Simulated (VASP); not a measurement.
# HfS3: the band gap, functional by functional, part 2 of 3

Aim: the gap of HfS3 on one structure at many levels of theory. The starting structure is a computed structure from the Materials Project. The atoms were first relaxed with LDA in that cell, in a run that isn't shown, and the relaxed structure is the one below. Meshes and data sets differ where the inputs say so.

VASP 6.6.1.

Results so far: LDA 0.978 eV; PBE 1.138 eV.

**4. Bands with r2SCAN**

Level of this step: r2SCAN; plane waves and PAW (Hf_pv, S) (VASP).

r2SCAN adds the kinetic-energy density, costs more than a GGA and is run with LASPH.

INCAR

```
SYSTEM = HfS3
PREC = Accurate
ENCUT = 350
EDIFF = 1E-06
NELM = 100
ISMEAR = 0
SIGMA = 0.03
LREAL = .FALSE.
ALGO = Normal
METAGGA = R2SCAN
LASPH = .TRUE.
NBANDS = 48
LORBIT = 11
LWAVE = .FALSE.
LCHARG = .FALSE.
KPAR = 8
```

POSCAR

```
HfS3
1.0
    5.1340115123      0.0000000000      0.0000000000
    0.0000000000      3.5988844500      0.0000000000
   -1.2058819440      0.0000000000      9.0894540011
Hf S
2 6
Direct
    0.7150253671      0.2500000000      0.3522013354
    0.2849746329      0.7500000000      0.6477986646
    0.4741911717      0.7500000000      0.1847290075
    0.5258088283      0.2500000000      0.8152709925
    0.7624604612      0.7500000000      0.5531895672
    0.2375395388      0.2500000000      0.4468104328
    0.1215191393      0.2500000000      0.8141795028
    0.8784808607      0.7500000000      0.1858204972
```

KPOINTS

```
Automatic mesh
0
Gamma
4 6 4
0 0 0
```

KPOINTS_OPT

```
Line mode
8
Line-mode
Reciprocal
  0.00000000   0.00000000   0.00000000 GAMMA
  0.00000000   0.00000000   0.50000000 Y

  0.00000000   0.00000000   0.50000000 Y
 -0.47133282   0.00000000   0.61070714 H

 -0.47133282   0.00000000   0.61070714 H
 -0.50000000   0.00000000   0.50000000 C

 -0.50000000   0.00000000   0.50000000 C
 -0.50000000   0.50000000   0.50000000 E

 -0.50000000   0.50000000   0.50000000 E
 -0.52866718   0.50000000   0.38929286 M1

 -0.52866718   0.50000000   0.38929286 M1
 -0.50000000   0.50000000   0.00000000 A

 -0.50000000   0.50000000   0.00000000 A
 -0.50000000   0.00000000   0.00000000 X

 -0.50000000   0.00000000   0.00000000 X
 -0.52866718   0.00000000   0.38929286 H1

 -0.47133282   0.50000000   0.61070714 M
  0.00000000   0.50000000   0.50000000 D

  0.00000000   0.50000000   0.50000000 D
  0.00000000   0.50000000   0.00000000 Z

  0.00000000   0.00000000   0.50000000 Y
  0.00000000   0.50000000   0.50000000 D
```

The projector-augmented-wave data sets are Hf_pv and S (PBE family, release 64).

Run with:

```console
mpirun -np 8 vasp_std
```

Output:

```text
[banner, memory and clock lines left out]
running    8 mpi-ranks, on    1 nodes
[...]
[... a notice as in an earlier step ...]

|                                                                             |
|               ----> ADVICE to this user running VASP <----                  |
|                                                                             |
|     You enforced a specific xc type in the INCAR file but a different       |
|     [... a line on the potential file left out ...]
|     I HOPE YOU KNOW WHAT YOU ARE DOING!                                     |
|                                                                             |

 LDA part: xc-table for (None), standard interpolation
 POSCAR, INCAR and KPOINTS ok, starting setup
[...]
entering main loop
       N       E                     dE             d eps       ncg     rms          rms(c)
DAV:   1     0.134573889952E+03    0.13457E+03   -0.21738E+04  4016   0.793E+02
DAV:   2    -0.146670271829E+03   -0.28124E+03   -0.26748E+03  4832   0.216E+02
[...]
1 F= -.14943815E+03 E0= -.14943815E+03  d E =-.396106E-12
 Start KPOINTS_OPT (optional k-point list driver)
k-point batch [1-40\88]
       N       E                     dE             ncg
DAV:   1    -0.466012085081E+04   -0.37830E+05     4088
DAV:   2    -0.159700849832E+05   -0.11310E+05     4824
DAV:   3    -0.166638217967E+05   -0.69374E+03     4808
DAV:   4    -0.166764439832E+05   -0.12622E+02     4832
DAV:   5    -0.166767697900E+05   -0.32581E+00     5008
DAV:   6    -0.166767807547E+05   -0.10965E-01     4952
DAV:   7    -0.166767812005E+05   -0.44574E-03     5128
DAV:   8    -0.166767812182E+05   -0.17800E-04     4552
DAV:   9    -0.166767812191E+05   -0.80588E-06     3384
[...]
k-point batch [81-88\88]
       N       E                     dE             ncg
DAV:   1     0.381805193721E+05   -0.73863E+04      824
DAV:   2     0.359466943951E+05   -0.22338E+04      960
DAV:   3     0.358126196232E+05   -0.13407E+03      960
DAV:   4     0.358102244907E+05   -0.23951E+01      984
DAV:   5     0.358101701135E+05   -0.54377E-01     1008
DAV:   6     0.358101682550E+05   -0.18585E-02     1008
DAV:   7     0.358101681786E+05   -0.76366E-04      992
DAV:   8     0.358101681748E+05   -0.38630E-05      976
DAV:   9     0.358101681746E+05   -0.17602E-06      648
```

Run time: 86 s. Hardware: 8 MPI ranks of Intel Xeon Platinum 8559C (Emerald Rapids), shared host; peak memory 2.9 GiB.

OUTCAR, selected parts (step 4):

```text
  Total        0.7563035      1.3616043      2.9076957      0.0000000      0.0000000     -0.0318271
  in kB        7.2151302     12.9896949     27.7393960      0.0000000      0.0000000     -0.3036303
  external PRESSURE =      15.9814070 kB  Pullay stress =       0.0000000 kB

 POSITION                                       TOTAL-FORCE (eV/Angst)
 -----------------------------------------------------------------------------------
      3.24624      0.89972      3.20132         0.000359     -0.000000      0.001406
      0.68189      2.69916      5.88814        -0.000359     -0.000000     -0.001406
      2.21174      2.69916      1.67909         0.054502     -0.000000     -0.270217
      1.71639      0.89972      7.41037        -0.054502     -0.000000      0.270217
      3.24740      2.69916      5.02819        -0.000381     -0.000000      0.022456
      0.68073      0.89972      4.06126         0.000381     -0.000000     -0.022456
     -0.35792      0.89972      7.40045         0.048606      0.000000      0.291503
      4.28605      2.69916      1.68901        -0.048606     -0.000000     -0.291503
 -----------------------------------------------------------------------------------
    total drift:                               -0.000000      0.000000      0.000000

  FREE ENERGIE OF THE ION-ELECTRON SYSTEM (eV)
  ---------------------------------------------------
  free  energy   TOTEN  =      -149.4381486291 eV

  energy  without entropy=     -149.4381486291  energy(sigma->0) =     -149.43814863

[... 2 parts as in an earlier step ...]

[... 1 further part left out ...]
[key lines of the parts left out:]
E-fermi :   3.7391
```

r2SCAN gives a least gap of 1.498 eV, and a least direct gap of 1.528 eV. The least gap is +0.520 eV from that of LDA.

**5. Bands with TB-mBJ**

TB-mBJ is a local potential fitted to gaps: it costs far less than a hybrid but gives no energy. Its energies, forces and stress mean nothing.

Edit INCAR of step 4 so:

```diff
@@ -4,3 +4,3 @@
 EDIFF = 1E-06
-NELM = 100
+NELM = 150
 ISMEAR = 0
@@ -9,3 +9,3 @@
 ALGO = Normal
-METAGGA = R2SCAN
+METAGGA = MBJ
 LASPH = .TRUE.
```

POSCAR is that of step 4.

KPOINTS is that of step 4.

KPOINTS_OPT is that of step 4.

Run with:

```console
mpirun -np 8 vasp_std
```

Output:

```text
[banner, memory and clock lines left out]
running    8 mpi-ranks, on    1 nodes
[...]
[... a notice as in an earlier step ...]

 [... a notice as in an earlier step ...]

 LDA part: xc-table for (None), standard interpolation
 POSCAR, INCAR and KPOINTS ok, starting setup
[...]
entering main loop
       N       E                     dE             d eps       ncg     rms          rms(c)
DAV:   1     0.199667120024E+04    0.19967E+04   -0.21290E+04  4048   0.775E+02
DAV:   2     0.172495046351E+04   -0.27172E+03   -0.25789E+03  4816   0.212E+02
DAV:   3     0.170833226508E+04   -0.16618E+02   -0.16422E+02  4888   0.463E+01
DAV:   4     0.170806054142E+04   -0.27172E+00   -0.27142E+00  4880   0.683E+00
[...]
DAV:  38     0.171870653253E+04   -0.56191E-03   -0.75148E-07  3056   0.383E-03    0.189E-02
DAV:  39     0.171870751085E+04    0.97832E-03   -0.51350E-07  2976   0.325E-03    0.163E-02
DAV:  40     0.171870751167E+04    0.81851E-06   -0.53770E-07  2736   0.333E-03
   1 F= 0.17187075E+04 E0= 0.17187075E+04  d E =-.691585E-28
 Start KPOINTS_OPT (optional k-point list driver)
k-point batch [1-40\88]
       N       E                     dE             ncg
DAV:   1    -0.332655032187E+04   -0.36496E+05     4112
DAV:   2    -0.144141763836E+05   -0.11088E+05     4760
DAV:   3    -0.150503440375E+05   -0.63617E+03     4864
DAV:   4    -0.150614038688E+05   -0.11060E+02     4976
DAV:   5    -0.150617044508E+05   -0.30058E+00     5208
DAV:   6    -0.150617128450E+05   -0.83942E-02     4992
DAV:   7    -0.150617131110E+05   -0.26596E-03     4936
DAV:   8    -0.150617131204E+05   -0.93821E-05     4360
DAV:   9    -0.150617131208E+05   -0.42430E-06     3160
[...]
k-point batch [81-88\88]
       N       E                     dE             ncg
DAV:   1     0.384517204510E+05   -0.71151E+04      824
DAV:   2     0.362620748872E+05   -0.21896E+04      960
DAV:   3     0.361392190196E+05   -0.12286E+03      976
DAV:   4     0.361371187415E+05   -0.21003E+01     1008
DAV:   5     0.361370629738E+05   -0.55768E-01     1064
DAV:   6     0.361370608994E+05   -0.20744E-02     1040
DAV:   7     0.361370608353E+05   -0.64065E-04     1056
DAV:   8     0.361370608328E+05   -0.25370E-05      984
DAV:   9     0.361370608327E+05   -0.87144E-07      704
```

It took 1.7 min on 8 MPI ranks; peak memory 3.3 GiB.

From OUTCAR (step 5):

```text
  Total       -3.4463491    -16.8429472    -13.2600632      0.0000000      0.0000000      0.1055406
  in kB      -32.8781454   -160.6815940   -126.5009065      0.0000000      0.0000000      1.0068568
  external PRESSURE =    -106.6868820 kB  Pullay stress =       0.0000000 kB

 POSITION                                       TOTAL-FORCE (eV/Angst)
 -----------------------------------------------------------------------------------
      3.24624      0.89972      3.20132         0.005890      0.000000      0.075917
      0.68189      2.69916      5.88814        -0.005890      0.000000     -0.075917
      2.21174      2.69916      1.67909         0.734924      0.000000      1.072036
      1.71639      0.89972      7.41037        -0.734924      0.000000     -1.072036
      3.24740      2.69916      5.02819        -0.012855      0.000000     -1.444407
      0.68073      0.89972      4.06126         0.012855      0.000000      1.444407
     -0.35792      0.89972      7.40045         0.742939     -0.000000     -1.103824
      4.28605      2.69916      1.68901        -0.742939      0.000000      1.103824
 -----------------------------------------------------------------------------------
    total drift:                               -0.000000      0.000000      0.000000

  FREE ENERGIE OF THE ION-ELECTRON SYSTEM (eV)
  ---------------------------------------------------
  free  energy   TOTEN  =      1718.7075116705 eV

  energy  without entropy=     1718.7075116705  energy(sigma->0) =     1718.70751167

[... 2 parts as in an earlier step ...]

[... 1 further part left out ...]
[key lines of the parts left out:]
E-fermi :   3.9735
```

TB-mBJ gives a least gap of 2.028 eV, and a least direct gap of 2.061 eV. The least gap is +1.050 eV from that of LDA.

**6. Bands with LDA + spin-orbit coupling**

Spin-orbit coupling is switched on in this step. This run uses a 4×6×2 mesh.

INCAR

```
SYSTEM = HfS3
PREC = Accurate
ENCUT = 350
EDIFF = 1E-06
NELM = 100
ISMEAR = 0
SIGMA = 0.03
LREAL = .FALSE.
ALGO = Normal
GGA = CA
LNONCOLLINEAR = .TRUE.
MAGMOM = 0 0 0 0 0 0 0 0 0 0 0 0 0 0 0 0 0 0 0 0 0 0 0 0
NBANDS = 72
GGA_COMPAT = .FALSE.
LASPH = .TRUE.
LSORBIT = .TRUE.
LMAXMIX = 4
LORBIT = 11
LWAVE = .FALSE.
LCHARG = .FALSE.
KPAR = 4
NCORE = 2
```

POSCAR is that of step 5.

KPOINTS

```
Automatic mesh
0
Gamma
4 6 2
0 0 0
```

KPOINTS_OPT is that of step 5.

PAW data sets: Hf_pv and S (LDA family, release 64).

Run with:

```console
mpirun -np 8 vasp_ncl
```

Output:

```text
[banner, memory and clock lines left out]
running    8 mpi-ranks, on    1 nodes
[...]
LDA part: xc-table for (Slater(with rela. corr.)+CA(PZ))
 , standard interpolation
 POSCAR, INCAR and KPOINTS ok, starting setup
[...]
entering main loop
       N       E                     dE             d eps       ncg     rms          rms(c)
DAV:   1     0.270964845456E+03    0.27096E+03   -0.21745E+04  3728   0.103E+03
DAV:   2    -0.404407580589E+02   -0.31141E+03   -0.29684E+03  4328   0.269E+02
DAV:   3    -0.633851359574E+02   -0.22944E+02   -0.22618E+02  4312   0.659E+01
DAV:   4    -0.640341506822E+02   -0.64901E+00   -0.64548E+00  4376   0.123E+01
[...]
DAV:  11    -0.609940036993E+02    0.24912E-03   -0.13662E-03  4440   0.175E-01    0.174E-01
DAV:  12    -0.609940046939E+02   -0.99465E-06   -0.18713E-04  4328   0.559E-02    0.849E-02
DAV:  13    -0.609940053825E+02   -0.68852E-06   -0.96788E-06  4112   0.141E-02
   1 F= -.60994005E+02 E0= -.60994005E+02  d E =-.405977E-22  mag=    -0.0000    -0.0000    -0.0000
 Start KPOINTS_OPT (optional k-point list driver)
k-point batch [1-24\88]
       N       E                     dE             ncg
DAV:   1    -0.102574054934E+04   -0.11073E+05     3704
DAV:   2    -0.855632544274E+04   -0.75306E+04     4288
DAV:   3    -0.918514174717E+04   -0.62882E+03     4400
DAV:   4    -0.920494446849E+04   -0.19803E+02     4352
[...]
DAV:   8    -0.920577038281E+04   -0.32954E-04     4088
DAV:   9    -0.920577038461E+04   -0.18008E-05     3144
DAV:  10    -0.920577038478E+04   -0.16223E-06     2792
[...]
k-point batch [73-88\88]
       N       E                     dE             ncg
DAV:   1     0.106974919904E+05   -0.18214E+05     2520
DAV:   2     0.586935212535E+04   -0.48281E+04     2888
DAV:   3     0.552177171508E+04   -0.34758E+03     2864
DAV:   4     0.551147714919E+04   -0.10295E+02     3000
DAV:   5     0.551119360633E+04   -0.28354E+00     2896
DAV:   6     0.551118119042E+04   -0.12416E-01     3136
DAV:   7     0.551118091410E+04   -0.27632E-03     2904
DAV:   8     0.551118090081E+04   -0.13288E-04     2760
DAV:   9     0.551118090015E+04   -0.65789E-06     1984
```

The job ended after 2.1 min (8 MPI ranks; peak memory 2.9 GiB; 17 min of CPU time).

OUTCAR, selected parts (step 6):

```text
  Total       -4.0581450     -3.8360773     -1.5768015      0.0000000      0.0000000     -0.0161059
  in kB      -38.7146742    -36.5961496    -15.0426752      0.0000000      0.0000000     -0.1536505
  external PRESSURE =     -30.1178330 kB  Pullay stress =       0.0000000 kB

 POSITION                                       TOTAL-FORCE (eV/Angst)
 -----------------------------------------------------------------------------------
      3.24624      0.89972      3.20132         0.002189      0.000000      0.003285
      0.68189      2.69916      5.88814        -0.002189      0.000000     -0.003285
      2.21174      2.69916      1.67909         0.003017      0.000000     -0.007879
      1.71639      0.89972      7.41037        -0.003017      0.000000      0.007879
      3.24740      2.69916      5.02819         0.001577      0.000000      0.002639
      0.68073      0.89972      4.06126        -0.001577      0.000000     -0.002639
     -0.35792      0.89972      7.40045        -0.004485      0.000000     -0.004336
      4.28605      2.69916      1.68901         0.004485     -0.000000      0.004336
 -----------------------------------------------------------------------------------
    total drift:                               -0.000000      0.000000      0.000000

  FREE ENERGIE OF THE ION-ELECTRON SYSTEM (eV)
  ---------------------------------------------------
  free  energy   TOTEN  =       -60.9940053825 eV

  energy  without entropy=      -60.9940053825  energy(sigma->0) =      -60.99400538

 magnetization (x)
# of ion       s       p       d       tot
------------------------------------------
    1        0.000   0.000   0.000   0.000
    2        0.000   0.000   0.000   0.000
    3        0.000   0.000   0.000   0.000
    4        0.000   0.000   0.000   0.000
    5        0.000   0.000   0.000   0.000
    6        0.000   0.000   0.000   0.000
    7        0.000   0.000   0.000   0.000
    8        0.000   0.000   0.000   0.000
--------------------------------------------------
tot          0.000   0.000   0.000   0.000

 magnetization (y)
# of ion       s       p       d       tot
------------------------------------------
    1       -0.000  -0.000  -0.000  -0.000
    2       -0.000  -0.000  -0.000  -0.000
    3       -0.000   0.000   0.000   0.000
    4       -0.000   0.000   0.000   0.000
    5        0.000   0.000   0.000   0.000
    6        0.000   0.000   0.000   0.000
    7        0.000   0.000   0.000   0.000
    8        0.000   0.000   0.000   0.000
--------------------------------------------------
tot          0.000   0.000  -0.000   0.000

 magnetization (z)
# of ion       s       p       d       tot
------------------------------------------
    1        0.000   0.000   0.000   0.000
    2        0.000   0.000   0.000   0.000
    3        0.000   0.000   0.000   0.000
    4        0.000   0.000   0.000   0.000
    5        0.000   0.000   0.000   0.000
    6        0.000   0.000   0.000   0.000
    7        0.000   0.000   0.000   0.000
    8        0.000   0.000   0.000   0.000
--------------------------------------------------
tot          0.000   0.000   0.000   0.000

[... 1 part as in an earlier step ...]

[... 2 further parts left out ...]
[key lines of the parts left out:]
E-fermi :   3.9309
```

LDA + spin-orbit coupling gives a least gap of 0.958 eV, and a least direct gap of 0.983 eV. The least gap is -0.020 eV from that of LDA, on another mesh, which alone can move a gap by some hundredths of an eV.

(Continued in part 3 of 3.)

[Lines on the potential files, build, host, timing and source positions are cut from VASP's logs without a mark.]

[Logs are printed without paths, hosts, clocks, repeated set-up lines and the standing remarks that a program may print on its own settings, such as how far it seeks lower states.]

[Hosts, paths, dates, database ids (printed as entryN), source tags and the programs' standing remarks are cut or masked in the printed files.]
